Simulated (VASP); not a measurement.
# Ta2O5 (P1) in VASP: single point with PBEsol

Aim: the single point of Ta2O5 with PBEsol.

Program: VASP 6.6.1. These are calculated values, not measurements. Logs are shortened: lines on timing, memory, paths and dates and some standing lists are left out, and cuts for length are marked.

### Step 1. The cell of the first run

The typed cell holds 7 atoms: a = 6.008 Å, b = 5.986 Å, c = 6.076 Å, α = 128.22°, β = 127.37°, γ = 77.07°.

### Step 2. Single point, PBEsol (atoms moved at random and the cell strained at random)

INCAR

```
SYSTEM = Ta2O5
PREC = Accurate
ENCUT = 520
EDIFF = 1E-6
ISMEAR = 0
SIGMA = 0.05
LREAL = .FALSE.
LASPH = .TRUE.
NELM = 100
ALGO = Normal
ISIF = 2
LWAVE = .FALSE.
LCHARG = .TRUE.
GGA = PS
LELF = .TRUE.
LVHAR = .TRUE.
NBANDS = 35
```

KPOINTS

```
regular mesh
0
G
  8 8 8
  0 0 0
```

POSCAR

```
Ta2O5
1.0
   -2.6567344855      2.6400407195      4.6980070892
    2.5822315997     -2.6887359032      4.6838932535
    2.6848569915      2.7168584092     -4.7246377368
Ta O
2 5
Direct
    0.1587237414      0.1434861623     -0.0107966584
    0.8463996006      0.8576242300      0.0165773396
    0.0113676403      0.0035977536     -0.0046723633
    0.4766786373     -0.0562507471     -0.0462629636
    0.0054492649      0.5335044066      0.0018220787
    0.0466725283      0.0254878363      0.5619593638
    0.4547085873      0.4925503583      0.4813732032
```

Potentials or basis: VASP PAW PBE potentials, release 64 (Ta_pv, O).

The run is started by

```console
$ cat potpaw_PBE.64/Ta_pv/POTCAR potpaw_PBE.64/O/POTCAR > POTCAR
$ mpirun -np 1 vasp_std > vasp.out
```

OUTCAR:

```text
SYSTEM = Ta2O5
   PREC = Accurate
   ENCUT = 520
   EDIFF = 1E-6
   ISMEAR = 0
   LREAL = .FALSE.
   LASPH = .TRUE.
   NELM = 100
   ISIF = 2
   GGA = PS

 ion  position               nearest neighbor table
   1  0.159  0.143  0.989-   3 1.38   6 1.87   7 1.99   4 2.07   5 2.28   2 2.94
   2  0.846  0.858  0.017-   3 1.56   5 1.94   4 2.01   6 2.24   7 2.26   1 2.94
   3  0.011  0.004  0.995-   1 1.38   2 1.56
   4  0.477  0.944  0.954-   2 2.01   1 2.07
   5  0.005  0.534  0.002-   2 1.94   1 2.28
   6  0.047  0.025  0.562-   1 1.87   2 2.24
   7  0.455  0.493  0.481-   1 1.99   2 2.26

 -----------------------------------------------------------------------------
|                                                                             |
|           W    W    AA    RRRRR   N    N  II  N    N   GGGG   !!!           |
|           W    W   A  A   R    R  NN   N  II  NN   N  G    G  !!!           |
|           W    W  A    A  R    R  N N  N  II  N N  N  G       !!!           |
|           W WW W  AAAAAA  RRRRR   N  N N  II  N  N N  G  GGG   !            |
|           WW  WW  A    A  R   R   N   NN  II  N   NN  G    G                |
|           W    W  A    A  R    R  N    N  II  N    N   GGGG   !!!           |
|                                                                             |
|     The distance between some ions is very small. Please check the          |
|     nearest-neighbor list in the OUTCAR file.                               |
|     I HOPE YOU KNOW WHAT YOU ARE DOING!                                     |
|                                                                             |
 -----------------------------------------------------------------------------

  LATTYP: Found a triclinic cell.
 ALAT       =     5.3570391395
 B/A-ratio  =     1.7983037935
 C/A-ratio  =     2.0256214578
 COS(alpha) =     0.0007993500
 COS(beta)  =     0.5024970467
 COS(gamma) =     0.8320562988

  Lattice vectors:

 A1 = (   0.0281225060,   5.3568991287,  -0.0266306476)
 A2 = (   2.6384766117,   8.0250623542,   4.6306319583)
 A3 = (   0.1026253918,   5.4055943124,  -9.4085309903)

Analysis of symmetry for initial positions (statically):
=====================================================================
 Subroutine PRICEL returns:
 Original cell was already a primitive cell.

 Routine SETGRP: Setting up the symmetry group for a
 triclinic supercell.

 Subroutine GETGRP returns: Found  1 space group operations
 (whereof  1 operations were pure point group operations)
 out of a pool of  2 trial point group operations.

The static configuration has the point symmetry C_1 .

Analysis of symmetry for dynamics (positions and initial velocities):
=====================================================================
 Subroutine PRICEL returns:
 Original cell was already a primitive cell.

 Routine SETGRP: Setting up the symmetry group for a
 triclinic supercell.

 Subroutine GETGRP returns: Found  1 space group operations
 (whereof  1 operations were pure point group operations)
 out of a pool of  2 trial point group operations.

The dynamic configuration has the point symmetry C_1 .

 Subroutine INISYM returns: Found  1 space group operations
 (whereof  1 operations are pure point group operations),
 and found     1 'primitive' translations

----------------------------------------------------------------------------------------

                                     Primitive cell

  volume of cell :     132.3412

  direct lattice vectors                    reciprocal lattice vectors
    -2.656734485  2.640040719  4.698007089    -0.000167534  0.187210743  0.107558569
     2.582231600 -2.688735903  4.683893253     0.190696911 -0.000463719  0.108100156
     2.684856991  2.716858409 -4.724637737     0.188885783  0.185695800  0.002463789

  length of vectors
     6.008271277  5.986324148  6.075522893     0.215909092  0.219205773  0.264890241

  position of ions in fractional coordinates (direct lattice)
     0.158723741  0.143486162  0.989203342
     0.846399601  0.857624230  0.016577340
     0.011367640  0.003597754  0.995327637
     0.476678637  0.943749253  0.953737036
     0.005449265  0.533504407  0.001822079
     0.046672528  0.025487836  0.561959364
     0.454708587  0.492550358  0.481373203

  ion indices of the primitive-cell ions
   primitive index   ion index
                 1           1
                 2           2
                 3           3
                 4           4
                 5           5
                 6           6
                 7           7

----------------------------------------------------------------------------------------

 KPOINTS: regular mesh

Automatic generation of k-mesh.
 Grid dimensions read from file:
 generate k-points for:    8    8    8

 Generating k-lattice:

  Cartesian coordinates                     Fractional coordinates (reciprocal lattice)
    -0.000020942  0.023401343  0.013444821     0.125000000  0.000000000 -0.000000000
     0.023837114 -0.000057965  0.013512519     0.000000000  0.125000000  0.000000000
     0.023610723  0.023211975  0.000307974    -0.000000000 -0.000000000  0.125000000

  Length of vectors
     0.026988637  0.027400722  0.033111280

  Shift w.r.t. Gamma in fractional coordinates (k-lattice)
     0.000000000  0.000000000  0.000000000

 Subroutine IBZKPT returns following result:
 ===========================================

 Found    260 irreducible k-points:

 Following reciprocal coordinates:
            Coordinates               Weight
  0.000000  0.000000  0.000000      1.000000
  0.125000  0.000000  0.000000      2.000000
  0.250000  0.000000  0.000000      2.000000
  0.375000  0.000000  0.000000      2.000000
  0.500000  0.000000  0.000000      1.000000
  0.000000  0.125000  0.000000      2.000000
[... 16 lines left out ...]
  0.125000  0.375000  0.000000      2.000000
  0.250000  0.375000  0.000000      2.000000
 [... further k-points ...]
   k-points           NKPTS =    260   k-points in BZ     NKDIM =    260   number of bands    NBANDS=     35
   number of dos      NEDOS =    301   number of ions     NIONS =      7
   total plane-waves  NPLWV = 110592
   dimension x,y,z NGX =    48 NGY =   48 NGZ =   48
   dimension x,y,z NGXF=    96 NGYF=   96 NGZF=   96
   ions per type =               2   5
   NGX,Y,Z   is equivalent  to a cutoff of  13.28, 13.33, 13.13 a.u.
   NGXF,Y,Z  is equivalent  to a cutoff of  26.56, 26.66, 26.27 a.u.
 SYSTEM =  Ta2O5
   PREC   = accura    normal or accurate (medium, high low for compatibility)
   ISTART =      0    job   : 0-new  1-cont  2-samecut
   ICHARG =      2    charge: 1-file 2-atom 10-const
   ISPIN  =      1    spin polarized calculation?
   LNONCOLLINEAR =      F non collinear calculations
   LSORBIT =      F    spin-orbit coupling
   LASPH  =      T    aspherical Exc in radial PAW
   ENCUT  =  520.0 eV  38.22 Ry    6.18 a.u.  11.17 11.13 11.30*2*pi/ulx,y,z
   NELM   =    100;   NELMIN=  2; NELMDL= -5     # of ELM steps
   EDIFF  = 0.1E-05   stopping-criterion for ELM
   LREAL  =      F    real-space projection
   EDIFFG = 0.1E-04   stopping-criterion for IOM
   NSW    =      0    number of steps for IOM
   IBRION =     -1    ionic relax: 0-MD 1-quasi-New 2-CG
   NFREE  =      0    steps in history (QN), initial steepest desc. (CG)
   ISIF   =      2    stress and relaxation
   ISYM   =      2    0-nonsym 1-usesym 2-fastsym
   POTIM  = 0.5000    time-step for ionic-motion
   TEBEG  =    0.0;   TEEND  =   0.0 temperature during run
   PSTRESS=    0.0 pullay stress
   NELECT =      52.0000    total number of electrons
   NUPDOWN=      -1.0000    fix difference up-down
   EMIN   =  10.00;   EMAX   =-10.00  energy-range for DOS
   EFERMI =   0.00;   METHOD = LEGACY
   ISMEAR =     0;   SIGMA  =   0.05  broadening in eV -4-tet -1-fermi 0-gaus
   EFERMI_NEDOS =   21; number of points for ismear=-14 and -15
   IALGO  =     38    algorithm
   IMIX   =      4    mixing-type and parameters
     AMIX     =   0.40;   BMIX     =  1.00
     AMIX_MAG =   1.60;   BMIX_MAG =  1.00
  volume/ion in A,a.u.               =      18.91       127.58
  Fermi-wavevector in a.u.,A,eV,Ry     =   1.199069  2.265912 19.562009  1.437767
  Thomas-Fermi vector in A             =   2.334942
   LORBIT       =      0    0 simple, 1 ext, 2 COOP (PROOUT), +10 PAW based schemes
   GGA     = PS    functional components
   LHFCALC =     F    Hartree Fock is set to
   AEXX    =    0.0000 exact exchange contribution
   IVDW    =     0    specifies the selected vdW correction
   LEPSILON=     F    determine dielectric tensor
   LRPA    =     F    only Hartree local field effects (RPA)
 non-spin polarized calculation
 Gauss-broadening in eV      SIGMA  =   0.05
  energy-cutoff  :      520.00
  volume of cell :      132.34
 maximum number of plane-waves:      3580
 NGX is ok and might be reduce to    48
   NGX = 23   NGY = 23   NGZ = 23

 number of electron      51.9999998 magnetization

 Free energy of the ion-electron system (eV)
  ---------------------------------------------------
  ext. energy  EPLUGINS =         0.00000000
  ---------------------------------------------------
  free energy    TOTEN  =       -52.06692326 eV

  energy without entropy =      -52.06692326  energy(sigma->0) =      -52.06692326

 E-fermi :   0.5156     XC(G=0):  -8.2426

 val. band max:        0.2186947127   @ k =   0.3750  -0.3750   0.3750
 cond. band min:       0.9615118358   @ k =   0.0000   0.0000   0.0000
 fundamental gap:      0.7428171231
 Fermi energy:         0.5155781275

 k-point     1 :       0.0000    0.0000    0.0000
  band No.  band energies     occupation
      1     -39.4613      2.00000
      2     -37.1395      2.00000
      3     -35.3914      2.00000
      4     -35.3367      2.00000
      5     -34.7365      2.00000
      6     -34.7118      2.00000
[... 27 lines left out ...]
     34       7.4864      0.00000
     35       7.8416      0.00000

 k-point     2 :       0.1250    0.0000    0.0000
  band No.  band energies     occupation
      1     -39.4610      2.00000
      2     -37.1401      2.00000
      3     -35.3917      2.00000
      4     -35.3373      2.00000
      5     -34.7359      2.00000
      6     -34.7115      2.00000
[... 828 lines left out ...]
 k-point    24 :       0.2500    0.3750    0.0000
  band No.  band energies     occupation
      1     -39.4596      2.00000
      2     -37.1428      2.00000
      3     -35.3933      2.00000
      4     -35.3415      2.00000
      5     -34.7320      2.00000
      6     -34.7096      2.00000
[... 27 lines left out ...]
     34       5.9793      0.00000
     35       6.4780      0.00000

 [... further k-points ...]
[... 5 lines left out ...]
  --------------------------------------------------------------------------------------
  -------------------------------------------------------------------------------------
  Total       -9.7058590    -12.4282269    121.6426202      0.8882585     -2.4219958     -7.4883556
  in kB     -117.5031545   -150.4612702   1472.6560126     10.7536262    -29.3216859    -90.6571388
  external PRESSURE =     401.5638626 kB  Pullay stress =       0.0000000 kB

 VOLUME and BASIS-vectors are now :
 -----------------------------------------------------------------------------
  energy-cutoff  :      520.00
  volume of cell :      132.34
      direct lattice vectors                 reciprocal lattice vectors
    -2.656734485  2.640040719  4.698007089    -0.000167534  0.187210743  0.107558569
     2.582231600 -2.688735903  4.683893253     0.190696911 -0.000463719  0.108100156
     2.684856991  2.716858409 -4.724637737     0.188885783  0.185695800  0.002463789

 POSITION                                       TOTAL-FORCE (eV/Angst)
 -----------------------------------------------------------------------------------
      2.60470      2.72077     -3.25587        -0.364853      2.419020     74.296196
      0.01043     -0.02636      7.91509         0.645400      1.328141    -35.048659
      2.65140      2.72450     -4.63231         0.116409     -0.795284    -41.584902
      3.73122      1.31213      2.15380         1.180837      1.803151      0.715662
      1.36805     -1.41512      2.51587         1.394102     -1.748742      1.038533
      1.45060      1.58145     -2.31640        -1.596468     -3.377561      0.630978
      1.35626      1.18393      2.16896        -1.375426      0.371276     -0.047808
 -----------------------------------------------------------------------------------
    total drift:                               -0.000237      0.000123     -0.000985

  FREE ENERGIE OF THE ION-ELECTRON SYSTEM (eV)
  ---------------------------------------------------
  free  energy   TOTEN  =       -52.0669232570 eV

  energy  without entropy=      -52.0669232570  energy(sigma->0) =      -52.06692326
```

Wall time 41 min (1 thread of Oxide Virtual Turin-like, shared host); peak memory 0.96 GiB.

Results:

- Free energy: -52.0669 eV
- Pressure: 40.2 GPa
- Largest force: 74.336 eV/Å
- Band gap on the k mesh: 0.74 eV (least direct gap 0.96 eV)

Forces in eV/Å, atoms in the order of the input:
```
Ta   -0.365   2.419  74.296
Ta    0.645   1.328 -35.049
O     0.116  -0.795 -41.585
O     1.181   1.803   0.716
O     1.394  -1.749   1.039
O    -1.596  -3.378   0.631
O    -1.375   0.371  -0.048
```

Caveat: the cell differs from its parent crystal (atoms moved at random and the cell strained at random); atoms lie so close that the PAW spheres overlap strongly, which falsifies energies and pressures; the stress differs along the axes, from -15 to 147 GPa; the PAW data sets were made with another functional, which shifts forces and pressure a little; spin-orbit coupling is left out, which moves the levels of the heavy elements. A k mesh can miss the band edges.
